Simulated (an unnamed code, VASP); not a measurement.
## BeSe: VASP beside the unnamed code

Aim: how closely do two programs agree when they are given the same cell, functional and k mesh? The cell is taken from a series of runs on this material, whose earlier steps may have relaxed, scaled, displaced or heated it; both programs get it as it stands.

Program: the unnamed code. Level of theory: plane waves, with VASP 6.6.1 beside it; PBE. Results are calculated unless marked as measured.

### 1. The starting structure

Symmetry: F-43m, No. 216, cubic system. Conventional cell: a = 5.203 Å, b = 5.203 Å, c = 5.203 Å, α = 90.00°, β = 90.00°, γ = 90.00°. Nearest to Be lie 4 Se at 2.25 Å. Nearest to Se lie 4 Be at 2.25 Å. Farther neighbours and most contacts between anions are not listed.

### 2. The unnamed code: single point, PBE

The unnamed code runs on its default PAW (the set named soft_2) files.

A single point takes one fixed geometry, so differences don't come from the geometry; what else differs is listed under the comparison.

Contents of input.yaml:

```yaml
crystal:
  lattice:
    - [0.0, 2.601714575, 2.601714575]
    - [2.601714575, 0.0, 2.601714575]
    - [2.601714575, 2.601714575, 0.0]
  atoms:
    - { symbol: Be, position: [0.0, 0.0, 0.0] }
    - { symbol: Se, position: [0.25, 0.25, 0.25] }
kpoints:
  mp_grid: { grid: [8, 8, 8] }
hamiltonian:
  xc: pbe
scf:
  occupations: { method: fixed }
output:
  forces: true
  stress: true
  eigenvalues: true
```

Started as:

```bash
$ dft run input.yaml --threads 2 --pin off --max-ram 5120MiB --backend cpu --events-out ev --progress --plain --runs-dir out
```

Numbers of over 12 decimals in the logs are rounded to 6 here.

Output:

```text
Engine: dft, aarch64-unknown-linux-gnu
Pseudopotentials: kind: paw
Pseudopotential: Be, paw, valence charge 2, recommended cutoff 420 eV (normal), Be.paw
Pseudopotential: Se, paw, valence charge 16, recommended cutoff 420 eV (normal), Se.paw
Functional definition: PBE
  parameter kappa = 0.804
  parameter beta = 0.066725
  exchange = pbe_x(kappa = kappa, mu = beta*pi^2/3)
  correlation = pbe_c(beta = beta)
Crystal: 2 atoms, lattice volume = 35.222 Å³
Basis set: ecut = 420 eV, 701 PW (Γ), exchange–correlation on 50×50×50 points (8 copies of the dense FFT grid, shifted against one another)
Bands: 13, of which v1, the nominal top of the filled ones, is band 9 counted from 1 (8 counted from 0)
Symmetry: 24 space group operations
Space group: F-43m (ITA 216), of the structure as read, at distance tolerance 3.3e-5 Å
k-points: 29 of 512 (time reversal used)
Non-local potential: Be, projectors of the file, l = 0: 2, l = 1: 2, l = 2: 1
Non-local potential: Se, projectors of the file, l = 0: 2, l = 1: 2, l = 2: 3, l = 3: 1
PAW form: soft (Blöchl's): semilocal exchange-correlation on the pseudo side does not see the compensation charge
PAW one-centre angular grid: Be, 110 points (default); XC on 64 Gauss nodes
PAW one-centre angular grid: Se, 590 points (default); XC on 64 Gauss nodes
Initial density: superposition of atomic densities (neutral atoms: chi_scale 0, normalization atom), corrected by the library's trained network
Initial wavefunctions: pseudopotential atomic-orbital guess
Functional: x = pbe(κ = 0.804, μ = 0.219515), c = pbe(β = 0.066725)
SCF iter   1: F=—  HF=-5563.435420 eV  |F-HF|=—  |Δ(HF+E_count)|=         —  Δρ=4.39e-4  dr2=3.34e-5  ethr=1.77e-3  ⟨swp⟩=4.9  Hψ=1985  notcnv=0  defer=48
preconditioner: auto → none  [insulator: Δε(μ)=2.702 eV  Ē_g=11.929 eV  n_scr=14 (ndim 8)  ℏωp=17.7 eV  f_vac=0.012  ε∞_Penn≈3.2]
SCF iter   2: F=—  HF=-5563.435484 eV  |F-HF|=—  |Δ(HF+E_count)|=   6.40e-5  Δρ=2.44e-4  dr2=1.41e-5  ethr=1.85e-7  ⟨swp⟩=2.3  Hψ=898  notcnv=0  defer=52
SCF iter   3: F=—  HF=-5563.435527 eV  |F-HF|=—  |Δ(HF+E_count)|=   4.37e-5  Δρ=2.16e-4  dr2=2.56e-5  ethr=7.83e-8  ⟨swp⟩=2.0  Hψ=702  notcnv=0  defer=52
SCF iter   4: F=—  HF=-5563.435514 eV  |F-HF|=—  |Δ(HF+E_count)|=   1.30e-5  Δρ=7.69e-5  dr2=3.04e-6  ethr=7.83e-8  ⟨swp⟩=2.0  Hψ=636  notcnv=0  defer=52
iter 5 did not close the SCF: its close was put off for the readings that it lacked (scf_convergence_deferred on its scf_iter line)
SCF iter   5: F=-5563.435513 eV  HF=-5563.435513 eV  |F-HF|=2.31e-8  |Δ(HF+E_count)|=   1.18e-6  Δρ=6.79e-6  dr2=1.12e-8  ethr=1.69e-8  ⟨swp⟩=2.1  Hψ=631  notcnv=0  defer=52
SCF iter   6: F=-5563.435513 eV  HF=-5563.435513 eV  |F-HF|=8.04e-10  |Δ(HF+E_count)|=   2.78e-8  Δρ=1.01e-6  dr2=1.31e-10  ethr=6.20e-11  ⟨swp⟩=5.0  Hψ=1801  notcnv=0
SCF 1 converged in 6 iterations: F = -5563.435513 eV  dr2 = 1.31e-10
  greatest PAW one-centre occupation: 1.000 electrons in one spin orbital (limit 2), on the Se atom at site 1 (counted from 0), in its partial waves of l = 2
SCF converged after 6 iterations
Free energy (F): -5563.435513 eV
Harris-Foulkes:  -5563.435513 eV  (|F-HF|=8.04e-10)
Internal energy: -5563.435513 eV  (E = F + TS)
E sigma→0 (E₀):  -5563.435513 eV
Fermi energy:    6.532530 eV
--- Per-component energies (eV) ---
  E_band       = -389.878270
  E_kinetic    = 138.332749
  E_local      = -2554.592298  (includes V_loc(G=0)·N_el)
  E_nonlocal   = -591.866594
  E_hartree    = 1259.346853
  E_xc         = -123.759523
  E_vxc        = -118.762460  (∫ρ·V_xc dr)
  E_paw        = -1970.458856  (= ΣΔE_a)
  E_vpaw       = 218.317565  (= ΣTr[D̂ρ^β])
  E_aug_tail   = -0.000565  (compensation charges beyond the density's cutoff)
  E_ewald      = -1720.437280
  E_smearing   = -0.000000  (= −TS)
  E_closure    = 0.000000  (closes the sum)
  Σ components = -5563.435513   (vs F -5563.435513, Δ=0.00e0)
--- Forces (eV/Å), atoms counted from 1 ---
  atom   1  Be     0.00000000    -0.00000000     0.00000000
  atom   2  Se    -0.00000000    -0.00000000     0.00000000
  max |Σ_I F_I| component: 3.56e-16 eV/Å
--- Stress (GPa, compression-positive) ---
       -1.079911       0.000000      -0.000000
       -0.000000      -1.079911       0.000000
       -0.000000       0.000000      -1.079911
  P = ⅓ Tr σ = -1.0799 GPa (-10.799 kbar)
--- Band table (eV; the first three rows and the last of 29) ---
  k-point 0: bands = [... 5 lower, -7.0499, 6.5325, 6.5325, 6.5325, 10.6479, 11.5571, 11.5571, 11.5571]
  k-point 1: bands = [... 5 lower, -6.9046, 5.2623, 6.3338, 6.3338, 10.9735, 11.8903, 11.8903, 12.5250]
  k-point 2: bands = [... 5 lower, -6.5113, 3.2492, 5.9399, 5.9399, 10.9094, 12.4218, 12.4218, 14.6453]
  k-point 28: bands = [... 5 lower, -5.3341, 2.2653, 2.9085, 3.4029, 12.6498, 13.5477, 13.9172, 14.3636]
```

Wall time 1.1 s (2 threads of Arm Neoverse V2, shared host).

Reading the cycles: dr2 is the Hartree energy of the density residual (eV), the measure of convergence; HF is the Harris–Foulkes estimate of the energy, which meets the free energy F at convergence.

The run ends at a pressure of -1.08 GPa.

### 3. VASP: single point, PBE

The same cell, functional and mesh now go to VASP, with its own data sets.

Lines of VASP's logs that name or quote its potential files are left out.

Contents of INCAR:

```
ALGO = Normal
EDIFF = 1E-6
ENCUT = 520
GGA = PE
ISIF = 2
ISMEAR = 0
LASPH = T
LCHARG = F
LREAL = F
LWAVE = F
NBANDS = 11
NELM = 80
PREC = Accurate
SIGMA = 0.01
```

Contents of POSCAR:

```
BeSe
1.0
    0.0000000000      2.6017145750      2.6017145750
    2.6017145750      0.0000000000      2.6017145750
    2.6017145750      2.6017145750      0.0000000000
Be Se
1 1
Direct
    0.0000000000      0.0000000000      0.0000000000
    0.2500000000      0.2500000000      0.2500000000
```

Contents of KPOINTS:

```
k-points
0
Gamma
  8 8 8
```

PAW data sets: Be and Se (PBE family, release 64).

Started as:

```bash
$ mpirun -np 1 vasp_std > vasp.out
```

Output:

```text
[banner, memory and clock lines left out]
POSCAR found type information on POSCAR BeSe
 POSCAR found :  2 types and       2 ions
 LDA part: xc-table for (Slater+PW92), standard interpolation
 POSCAR, INCAR and KPOINTS ok, starting setup
 FFT: planning ... GRIDC
 FFT: planning ... GRID_SOFT
 FFT: planning ... GRID
 WAVECAR not read
 entering main loop
N       E                     dE             d eps       ncg     rms          rms(c)
DAV:   1     0.218878236340E+02    0.21888E+02   -0.35462E+03   638   0.602E+02
DAV:   2    -0.780849723104E+01   -0.29696E+02   -0.28135E+02   903   0.108E+02
DAV:   3    -0.895590033318E+01   -0.11474E+01   -0.11454E+01   846   0.218E+01
DAV:   4    -0.896062916836E+01   -0.47288E-02   -0.47284E-02   736   0.160E+00
DAV:   5    -0.896064400155E+01   -0.14833E-04   -0.14833E-04   801   0.883E-02    0.324E+00
DAV:   6    -0.888462424318E+01    0.76020E-01   -0.43964E-02   714   0.107E+00    0.202E+00
DAV:   7    -0.885670017636E+01    0.27924E-01   -0.80359E-02   789   0.147E+00    0.242E-01
DAV:   8    -0.885772241045E+01   -0.10222E-02   -0.21514E-03   704   0.258E-01    0.737E-02
DAV:   9    -0.885797225145E+01   -0.24984E-03   -0.31283E-04   794   0.111E-01    0.334E-02
DAV:  10    -0.885797680727E+01   -0.45558E-05   -0.14769E-05   756   0.191E-02    0.104E-02
DAV:  11    -0.885798432516E+01   -0.75179E-05   -0.10349E-05   740   0.186E-02    0.181E-03
DAV:  12    -0.885798437469E+01   -0.49526E-07   -0.33474E-07   677   0.322E-03
   1 F= -.88579844E+01 E0= -.88579844E+01  d E =-.687651E-47
```

Hardware: 1 MPI rank of an x86-64 processor (model not recorded), shared host.

From OUTCAR (step 3):

```text
 ion  position               nearest neighbor table
   1  0.000  0.000  0.000-   2 2.25   2 2.25   2 2.25   2 2.25
   2  0.250  0.250  0.250-   1 2.25   1 2.25   1 2.25   1 2.25

----------------------------------------------------------------------------------------

  volume of cell :      35.2216

  direct lattice vectors                    reciprocal lattice vectors
     0.000000000  2.601714575  2.601714575    -0.192180958  0.192180958  0.192180958
     2.601714575  0.000000000  2.601714575     0.192180958 -0.192180958  0.192180958
     2.601714575  2.601714575  0.000000000     0.192180958  0.192180958 -0.192180958

 Following reciprocal coordinates:
            Coordinates               Weight
  0.000000  0.000000  0.000000      1.000000
  0.125000  0.000000  0.000000      8.000000
  0.250000  0.000000  0.000000      8.000000
  0.375000  0.000000  0.000000      8.000000
  0.500000  0.000000  0.000000      4.000000
  0.125000  0.125000  0.000000      6.000000
  0.250000  0.125000  0.000000     24.000000
  0.375000  0.125000  0.000000     24.000000
  0.500000  0.125000  0.000000     24.000000
 -0.375000  0.125000  0.000000     24.000000
 -0.250000  0.125000  0.000000     24.000000
 -0.125000  0.125000  0.000000     12.000000
  0.250000  0.250000  0.000000      6.000000
  0.375000  0.250000  0.000000     24.000000
  0.500000  0.250000  0.000000     24.000000
 -0.375000  0.250000  0.000000     24.000000
 -0.250000  0.250000  0.000000     12.000000
  0.375000  0.375000  0.000000      6.000000
  0.500000  0.375000  0.000000     24.000000
 -0.375000  0.375000  0.000000     12.000000
  0.500000  0.500000  0.000000      3.000000
  0.375000  0.250000  0.125000     24.000000
  0.500000  0.250000  0.125000     48.000000
 -0.375000  0.250000  0.125000     24.000000
 [... further k-points ...]
   k-points           NKPTS =     29   k-points in BZ     NKDIM =     29   number of bands    NBANDS=     11
   number of dos      NEDOS =    301   number of ions     NIONS =      2
   total plane-waves  NPLWV =  21952
   dimension x,y,z NGX =    28 NGY =   28 NGZ =   28
[...]
k-point     8 :       0.3750    0.1250    0.0000
  band No.  band energies     occupation
      1      -9.5751      2.00000
      2      -1.3003      2.00000
      3       1.6998      2.00000
      4       1.7254      2.00000
      5       7.7051      0.00000
      6       9.0140      0.00000
      7       9.9351      0.00000
      8      11.0469      0.00000
      9      14.7083      0.00000
     10      15.8751      0.00000
     11      16.4009      0.00000

 k-point     9 :       0.5000    0.1250    0.0000
  band No.  band energies     occupation
      1      -9.2318      2.00000
      2      -2.2237      2.00000
      3       1.3005      2.00000
      4       1.7182      2.00000
      5       7.7530      0.00000
      6       9.0018      0.00000
      7       9.6974      0.00000
      8      12.6149      0.00000
      9      15.0140      0.00000
     10      17.1458      0.00000
     11      17.2248      0.00000

 k-point    10 :      -0.3750    0.1250    0.0000
  band No.  band energies     occupation
      1      -9.3127      2.00000
      2      -2.0213      2.00000
      3       1.1378      2.00000
      4       1.9753      2.00000
      5       7.8918      0.00000
      6       9.1174      0.00000
      7       9.4369      0.00000
      8      12.7316      0.00000
      9      14.8938      0.00000
     10      15.1514      0.00000
     11      17.4382      0.00000

 [... further k-points ...]

------------------------ aborting loop because EDIFF is reached ----------------------------------------

  FORCE on cell =-STRESS in cart. coord.  units (eV):
  Direction    XX          YY          ZZ          XY          YZ          ZX
  --------------------------------------------------------------------------------------
  augment    -4.34885    -4.34885    -4.34885    -0.00001    -0.00001    -0.00001
  -------------------------------------------------------------------------------------
  Total       -0.1996520     -0.1996520     -0.1996520      0.0000000     -0.0000000     -0.0000000
  in kB       -9.0818703     -9.0818703     -9.0818703      0.0000000     -0.0000000     -0.0000000
  external PRESSURE =      -9.0818703 kB  Pullay stress =       0.0000000 kB

 VOLUME and BASIS-vectors are now :
 -----------------------------------------------------------------------------
  energy-cutoff  :      520.00
  volume of cell :       35.22
      direct lattice vectors                 reciprocal lattice vectors
     0.000000000  2.601714575  2.601714575    -0.192180958  0.192180958  0.192180958
     2.601714575  0.000000000  2.601714575     0.192180958 -0.192180958  0.192180958
     2.601714575  2.601714575  0.000000000     0.192180958  0.192180958 -0.192180958

 POSITION                                       TOTAL-FORCE (eV/Angst)
 -----------------------------------------------------------------------------------
      0.00000      0.00000      0.00000        -0.000000      0.000000     -0.000000
      1.30086      1.30086      1.30086         0.000000     -0.000000      0.000000
 -----------------------------------------------------------------------------------
    total drift:                                0.000000      0.000000      0.000000

  FREE ENERGIE OF THE ION-ELECTRON SYSTEM (eV)
  ---------------------------------------------------
  free  energy   TOTEN  =        -8.8579843747 eV

  energy  without entropy=       -8.8579843747  energy(sigma->0) =       -8.85798437

[... 14 further parts left out ...]
```

The run ends at a pressure of -0.91 GPa.

### 4. Side by side

Known differences besides the potentials themselves: fixed occupations in the unnamed code, narrow Gaussian smearing in VASP; the data sets hold 18 valence electrons in the unnamed code (on its default PAW (the set named soft_2) files) and 8 in VASP; the cutoff is 420 eV in the unnamed code and 520 eV in VASP. Total energies have different zeros and are not compared.

Compared:

```csv
quantity,unnamed code,VASP,difference
pressure (GPa),-1.08,-0.91,-0.17
gap on the k mesh (eV),2.705,2.694,+0.010
```

A gap on the mesh is an upper bound, since the band edges may lie between its points.

### 5. Summary of results

* difference in gap on the k mesh (single point, PBE): 0.010 eV

What this shows: The difference in gap on the k mesh is 0.010 eV (single point, PBE), within the 0.08 eV picked in this series as the mark of a large difference. The data sets hold unlike numbers of valence electrons (18 in the unnamed code and 8 in VASP), so part of the differences may come from the potentials. How closely two codes agree says nothing of how well the functional describes the real material.

[Lines on the potential files, build, host, timing and source positions are cut from VASP's logs without a mark.]

[Logs are printed without paths, hosts, clocks, repeated set-up lines and the standing remarks that a program may print on its own settings, such as how far it seeks lower states.]

[Hosts, paths, dates, database ids (printed as entryN), source tags and the programs' standing remarks are cut or masked in the printed files.]

[VASP runs that did not converge can be left out without a line of their own.]
